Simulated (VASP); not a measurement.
# BN in VASP: how settings move the PBE single point

The PBE single point of BN (wurtzite) is repeated with altered inputs. Which of them can be trusted?

The runs shown are made with VASP 6.6.1. PAW datasets, plane waves. The values are computed, spin-unpolarised, and not measurements.

**What is known from experiment.**

Q: What are the lattice constants?
A: High-resolution electron microscopy of a relaxed epitaxial film on c-plane sapphire gives approximately a = 2.58 Å and c = 4.29 Å [2]. The c value is unusually long, as bulk samples usually give about 4.2 Å. Zero-point motion lengthens both constants by roughly 0.01 Å over a static calculation, but it is present in film and bulk alike and so doesn't explain the excess.

Q: How stiff is it?
A: A Young's modulus of about 860 GPa is quoted from earlier work on a millimetre-size bulk crystal of 98% purity [2]. Nanoindentation of the sapphire-supported film along [0001], to a depth of only 15 nm, gives 339 GPa [2]. The film value lies even below the modulus of sapphire, roughly 400 GPa, so the substrate alone can't explain it; defects in the film may contribute. The bulk value is the better one for comparison with a perfect crystal.

Q: When does hexagonal BN transform?
A: On compression at room temperature, a Raman frequency drops abruptly near 13 GPa, with small hysteresis [1]. The authors believe that the new phase is wurtzite, citing earlier x-ray work and calculations [1]. This onset need not match a computed enthalpy crossing.

Q: How does the Raman mode then shift?
A: It rises by about 3.8 cm⁻¹/GPa above the transition [1].

Sources

[1] "Comparative High Pressure Raman Study of Boron Nitride Nanotubes and Hexagonal Boron Nitride" (2006, arXiv:cond-mat/0603223)
[2] "Chemically stabilized epitaxial wurtzite-BN thin film" (2018, arXiv:1801.09329)

The runs below aren't set against these values.

## (1) The system as given

The cell comes from an earlier relaxation with r2SCAN in another program, then strained, with the atoms relaxed again.

The symmetry is P6_3mc (No. 186, hexagonal); a = 2.544 Å, c = 4.208 Å in the conventional setting, 5.90 Å³ an atom. Near B stand 4 N at 1.56–1.58 Å; near N stand 4 B at 1.56–1.58 Å.

The structure in full:

```
CELL_PARAMETERS angstrom
2.54395 0.00000 0.00000
-1.27198 2.20313 0.00000
0.00000 0.00000 4.20782
ATOMIC_POSITIONS crystal
B 0.33333 0.66667 0.00020
B 0.66667 0.33333 0.50020
N 0.33333 0.66667 0.37480
N 0.66667 0.33333 0.87480
```

## (2) Baseline

Input file INCAR:

```
ENCUT = 520.000000
SIGMA = 0.020000
EDIFF = 1.00e-07
GGA = PE
PREC = Accurate
IBRION = -1
ISIF = 2
ISMEAR = -1
NBANDS = 16
NELM = 120
NSW = 0
LASPH = .TRUE.
LCHARG = .FALSE.
LWAVE = .FALSE.
LREAL = .FALSE.
```

Input file KPOINTS:

```
KPOINTS created by Atomic Simulation Environment
0
Gamma
12 12 6
0 0 0
```

Input file POSCAR:

```
B  N
 1.0000000000000000
     2.5439500026454032    0.0000000000287491    0.0000000000000000
    -1.2719750013475990    2.2031253282340346    0.0000000000000000
     0.0000000000000000    0.0000000000000000    4.2078153384603629
 B   N
   2   2
Cartesian
 -0.0000000000165984  1.4687502188322730  0.0008561420751621
  1.2719750013144020  0.7343751094305109  2.1047638113053435
 -0.0000000000165984  1.4687502188322730  1.5770746098474739
  1.2719750013144020  0.7343751094305109  3.6809822790776554
```

A file KPOINTS_OPT adds named points for the levels; it doesn't enter the self-consistent loop.

Potentials: the recommended PBE PAW datasets, 16 valence electrons.

Command:

```sh
$ mpirun -np 1 vasp_std
```

The closing lines of the self-consistent loop in OSZICAR:

```text
DAV:  11    -0.348275919145E+02   -0.69296E-05   -0.32205E-05  3040   0.551E-02    0.149E-02
DAV:  12    -0.348275928452E+02   -0.93073E-06   -0.56829E-06  2880   0.237E-02    0.203E-03
DAV:  13    -0.348275929361E+02   -0.90897E-07   -0.16034E-07  2216   0.396E-03
   1 F= -.34827593E+02 E0= -.34827593E+02  d E =-.444102E-11
```

It took 20 s on 1 MPI rank of Intel Xeon Platinum 8488C, shared host; peak memory 0.14 GiB.

It gives: energy (σ→0) -34.8276 eV, pressure 4.94 GPa, gap on the mesh 5.19 eV.

## (3) Altered input 1

INCAR: that of step 2 with these lines changed.

```diff
@@ -9,3 +9,2 @@
 NBANDS = 16
-NELM = 120
 NSW = 0
@@ -15 +14,2 @@
 LREAL = .FALSE.
+NELM = 69
```

Input file KPOINTS:

```
KPOINTS created by Atomic Simulation Environment
0
Gamma
8 8 4
0 0 0
```

POSCAR is that of step 2.

Command:

```sh
$ mpirun -np 1 vasp_std
```

Printed to the terminal (iteration lines stand in OSZICAR):

```text
POSCAR found type information on POSCAR B N
 POSCAR found :  2 types and       4 ions
 LDA part: xc-table for (Slater+PW92), standard interpolation
 POSCAR, INCAR and KPOINTS ok, starting setup
 FFT: planning ... GRIDC
 FFT: planning ... GRID_SOFT
 FFT: planning ... GRID
 WAVECAR not read
 entering main loop
```

OSZICAR:

```text
N       E                     dE             d eps       ncg     rms          rms(c)
DAV:   1     0.368869334033E+02    0.36887E+02   -0.83444E+03   968   0.972E+02
DAV:   2    -0.345801034361E+02   -0.71467E+02   -0.67332E+02  1368   0.228E+02
DAV:   3    -0.367724721218E+02   -0.21924E+01   -0.21874E+01  1160   0.360E+01
DAV:   4    -0.367778398559E+02   -0.53677E-02   -0.53676E-02  1072   0.204E+00
DAV:   5    -0.367778535352E+02   -0.13679E-04   -0.13679E-04  1112   0.955E-02    0.951E+00
DAV:   6    -0.349942760577E+02    0.17836E+01   -0.22342E+00  1208   0.136E+01    0.452E+00
DAV:   7    -0.348559879757E+02    0.13829E+00   -0.32417E-01  1200   0.458E+00    0.275E+00
DAV:   8    -0.348283097860E+02    0.27678E-01   -0.53465E-02  1136   0.189E+00    0.259E-01
DAV:   9    -0.348270906109E+02    0.12192E-02   -0.19191E-03  1104   0.523E-01    0.135E-01
DAV:  10    -0.348273646350E+02   -0.27402E-03   -0.48085E-04  1136   0.172E-01    0.254E-02
DAV:  11    -0.348273716059E+02   -0.69708E-05   -0.32328E-05  1216   0.552E-02    0.149E-02
DAV:  12    -0.348273725372E+02   -0.93130E-06   -0.56884E-06  1120   0.237E-02    0.204E-03
DAV:  13    -0.348273726279E+02   -0.90749E-07   -0.16018E-07   896   0.395E-03
   1 F= -.34827373E+02 E0= -.34827373E+02  d E =-.121708E-10
```

From OUTCAR:

```text
k-points           NKPTS =     30   k-points in BZ     NKDIM =     30   number of bands    NBANDS=     16

   NELECT =      16.0000    total number of electrons

   dimension x,y,z NGX =    20 NGY =   20 NGZ =   32
   dimension x,y,z NGXF=    40 NGYF=   40 NGZF=   64

  energy-cutoff  :      520.00
  volume of cell :       23.58
      direct lattice vectors                 reciprocal lattice vectors
     2.543950003  0.000000000  0.000000000     0.393089486  0.226950321  0.000000000
    -1.271975001  2.203125328  0.000000000    -0.000000000  0.453900642  0.000000000
     0.000000000  0.000000000  4.207815338     0.000000000  0.000000000  0.237653015

 k-points in reciprocal lattice and weights: KPOINTS created by Atomic Simulation Env
   0.00000000  0.00000000  0.00000000       0.004
   0.12500000  0.00000000  0.00000000       0.023
   0.25000000  0.00000000  0.00000000       0.023
   0.37500000  0.00000000  0.00000000       0.023
   0.50000000  0.00000000  0.00000000       0.012
   0.12500000  0.12500000  0.00000000       0.023
   0.25000000  0.12500000  0.00000000       0.047
   0.37500000  0.12500000  0.00000000       0.047
[... 22 more k-points ...]

 E-fermi :   7.9851

 k-point     1 :       0.0000    0.0000    0.0000
  band No.  band energies     occupation
      1     -12.8454      2.00000
      2      -8.6821      2.00000
      3      -3.3541      2.00000
      4       5.4548      2.00000
      5       5.4548      2.00000
      6       7.3145      2.00000
      7       7.5828      2.00000
      8       7.5828      2.00000
      9      15.9671      0.00000
     10      15.9671      0.00000
     11      16.2013      0.00000
     12      17.1420      0.00000
     13      18.3978      0.00000
     14      19.5006      0.00000
     15      19.5006      0.00000
     16      23.8290      0.00000

 k-point     2 :       0.1250    0.0000    0.0000
  band No.  band energies     occupation
      1     -12.5058      2.00000
      2      -8.4244      2.00000
      3      -3.0178      2.00000
      4       4.0046      2.00000
      5       4.8658      2.00000
      6       6.3725      2.00000
      7       6.9780      2.00000
      8       7.2347      2.00000
      9      15.5263      0.00000
     10      16.6054      0.00000
     11      16.6459      0.00000
     12      18.1313      0.00000
     13      19.1521      0.00000
     14      19.9522      0.00000
     15      20.4506      0.00000
     16      23.3028      0.00000

 k-point     3 :       0.2500    0.0000    0.0000
  band No.  band energies     occupation
      1     -11.5140      2.00000
      2      -7.7473      2.00000
      3      -2.0420      2.00000
      4       1.1207      2.00000
      5       3.7615      2.00000
      6       3.8210      2.00000
      7       5.9642      2.00000
      8       6.4345      2.00000
      9      14.8986      0.00000
     10      16.9828      0.00000
     11      17.6944      0.00000
     12      18.6042      0.00000
     13      19.9572      0.00000
     14      21.7208      0.00000
     15      22.5802      0.00000
     16      23.0318      0.00000

[... the tables of k-points 4 to 30 left out ...]

  Total        0.7357513      0.7357513      0.7094218     -0.0000000      0.0000000      0.0000000
  in kB       49.9847116     49.9847116     48.1959639     -0.0000000      0.0000000      0.0000000
  external PRESSURE =      49.3884624 kB  Pullay stress =       0.0000000 kB

 POSITION                                       TOTAL-FORCE (eV/Angst)
 -----------------------------------------------------------------------------------
     -0.00000      1.46875      0.00086        -0.000000      0.000000      0.007937
      1.27198      0.73438      2.10476         0.000000      0.000000      0.007937
     -0.00000      1.46875      1.57707         0.000000      0.000000     -0.007937
      1.27198      0.73438      3.68098        -0.000000      0.000000     -0.007937
 -----------------------------------------------------------------------------------
    total drift:                               -0.000000     -0.000000     -0.000180

  FREE ENERGIE OF THE ION-ELECTRON SYSTEM (eV)
  ---------------------------------------------------
  free  energy   TOTEN  =       -34.8273726279 eV

  energy  without entropy=      -34.8273726279  energy(sigma->0) =      -34.82737263
```

Wall time 9 s (1 MPI rank of Intel Xeon Platinum 8488C, shared host); peak memory 0.13 GiB.

Changed: NELM = 69, mesh 8×8×4. VASP runs to the end. Against the reference the energy moves by +0.1 meV/atom; the gap on the mesh goes from 5.19 to 5.51 eV.

## (4) Altered input 2

INCAR is that of step 2.

Input file KPOINTS:

```
KPOINTS created by Atomic Simulation Environment
0
Monkhorst-Pack
12 12 6
0 0 0
```

POSCAR is that of step 2.

Command:

```sh
$ mpirun -np 1 vasp_std
```

Printed to the terminal (iteration lines stand in OSZICAR):

```text
POSCAR found type information on POSCAR B N
 POSCAR found :  2 types and       4 ions
 LDA part: xc-table for (Slater+PW92), standard interpolation
 POSCAR, INCAR and KPOINTS ok, starting setup
 FFT: planning ... GRIDC
 FFT: planning ... GRID_SOFT
 FFT: planning ... GRID
 WAVECAR not read
 entering main loop
```

OSZICAR:

```text
N       E                     dE             d eps       ncg     rms          rms(c)
DAV:   1     0.376658870800E+02    0.37666E+02   -0.83338E+03  4040   0.971E+02
DAV:   2    -0.345290771891E+02   -0.72195E+02   -0.67586E+02  5776   0.229E+02
DAV:   3    -0.367727245755E+02   -0.22436E+01   -0.22392E+01  4496   0.374E+01
DAV:   4    -0.367779303838E+02   -0.52058E-02   -0.52054E-02  5072   0.206E+00
DAV:   5    -0.367779450229E+02   -0.14639E-04   -0.14639E-04  4448   0.995E-02    0.951E+00
DAV:   6    -0.349945138652E+02    0.17834E+01   -0.22337E+00  5104   0.136E+01    0.452E+00
DAV:   7    -0.348562397786E+02    0.13827E+00   -0.32383E-01  5104   0.458E+00    0.275E+00
DAV:   8    -0.348285384179E+02    0.27701E-01   -0.53363E-02  4752   0.188E+00    0.258E-01
DAV:   9    -0.348273350505E+02    0.12034E-02   -0.19061E-03  4720   0.521E-01    0.135E-01
DAV:  10    -0.348276090775E+02   -0.27403E-03   -0.48016E-04  4792   0.172E-01    0.253E-02
DAV:  11    -0.348276160855E+02   -0.70079E-05   -0.32183E-05  4992   0.551E-02    0.149E-02
DAV:  12    -0.348276170856E+02   -0.10001E-05   -0.56812E-06  4824   0.237E-02    0.203E-03
DAV:  13    -0.348276171679E+02   -0.82263E-07   -0.16042E-07  3648   0.396E-03
   1 F= -.34827617E+02 E0= -.34827617E+02  d E =-.291379E-11
```

From OUTCAR:

```text
k-points           NKPTS =    126   k-points in BZ     NKDIM =    126   number of bands    NBANDS=     16

   NELECT =      16.0000    total number of electrons

   dimension x,y,z NGX =    20 NGY =   20 NGZ =   32
   dimension x,y,z NGXF=    40 NGYF=   40 NGZF=   64

  energy-cutoff  :      520.00
  volume of cell :       23.58
      direct lattice vectors                 reciprocal lattice vectors
     2.543950003  0.000000000  0.000000000     0.393089486  0.226950321  0.000000000
    -1.271975001  2.203125328  0.000000000    -0.000000000  0.453900642  0.000000000
     0.000000000  0.000000000  4.207815338     0.000000000  0.000000000  0.237653015

 k-points in reciprocal lattice and weights: KPOINTS created by Atomic Simulation Env
   0.04166667  0.04166667  0.08333333       0.005
   0.12500000  0.04166667  0.08333333       0.009
   0.20833333  0.04166667  0.08333333       0.009
   0.29166667  0.04166667  0.08333333       0.009
   0.37500000  0.04166667  0.08333333       0.009
   0.45833333  0.04166667  0.08333333       0.009
  -0.45833333  0.04166667  0.08333333       0.009
  -0.37500000  0.04166667  0.08333333       0.009
[... 118 more k-points ...]

 E-fermi :   7.9177

 k-point     1 :       0.0417    0.0417    0.0833
  band No.  band energies     occupation
      1     -12.6902      2.00000
      2      -8.7524      2.00000
      3      -3.0110      2.00000
      4       4.9707      2.00000
      5       5.2526      2.00000
      6       6.9108      2.00000
      7       7.1806      2.00000
      8       7.4042      2.00000
      9      15.8249      0.00000
     10      16.2075      0.00000
     11      16.5349      0.00000
     12      17.5168      0.00000
     13      18.8397      0.00000
     14      19.4320      0.00000
     15      19.7745      0.00000
     16      23.5663      0.00000

 k-point     2 :       0.1250    0.0417    0.0833
  band No.  band energies     occupation
      1     -12.3151      2.00000
      2      -8.4643      2.00000
      3      -2.6513      2.00000
      4       3.5574      2.00000
      5       4.5803      2.00000
      6       5.8714      2.00000
      7       6.7251      2.00000
      8       6.9870      2.00000
      9      15.4984      0.00000
     10      16.7016      0.00000
     11      16.9161      0.00000
     12      18.4381      0.00000
     13      19.3408      0.00000
     14      20.0437      0.00000
     15      20.8741      0.00000
     16      23.0991      0.00000

 k-point     3 :       0.2083    0.0417    0.0833
  band No.  band energies     occupation
      1     -11.6541      2.00000
      2      -7.9933      2.00000
      3      -2.0295      2.00000
      4       1.6596      2.00000
      5       3.6908      2.00000
      6       4.3039      2.00000
      7       6.1192      2.00000
      8       6.4182      2.00000
      9      15.0937      0.00000
     10      16.9515      0.00000
     11      17.5411      0.00000
     12      18.6516      0.00000
     13      20.0306      0.00000
     14      21.3066      0.00000
     15      22.1499      0.00000
     16      22.9610      0.00000

[... the tables of k-points 4 to 126 left out ...]

  Total        0.7343335      0.7343335      0.7105115     -0.0000000      0.0000000      0.0000000
  in kB       49.8883862     49.8883862     48.2699918     -0.0000000      0.0000000      0.0000000
  external PRESSURE =      49.3489214 kB  Pullay stress =       0.0000000 kB

 POSITION                                       TOTAL-FORCE (eV/Angst)
 -----------------------------------------------------------------------------------
     -0.00000      1.46875      0.00086         0.000000     -0.000000      0.008795
      1.27198      0.73438      2.10476         0.000000      0.000000      0.008795
     -0.00000      1.46875      1.57707        -0.000000      0.000000     -0.008795
      1.27198      0.73438      3.68098         0.000000     -0.000000     -0.008795
 -----------------------------------------------------------------------------------
    total drift:                               -0.000000     -0.000000     -0.000183

  FREE ENERGIE OF THE ION-ELECTRON SYSTEM (eV)
  ---------------------------------------------------
  free  energy   TOTEN  =       -34.8276171679 eV

  energy  without entropy=      -34.8276171679  energy(sigma->0) =      -34.82761717
```

It took 24 s on 1 MPI rank of Intel Xeon Platinum 8488C, shared host; peak memory 0.16 GiB.

Changed: shifted mesh. The run ends normally. Against the reference the energy moves by less than 0.1 meV/atom; the gap on the mesh goes from 5.19 to 5.57 eV.

(Continued in part 2 of 2.)
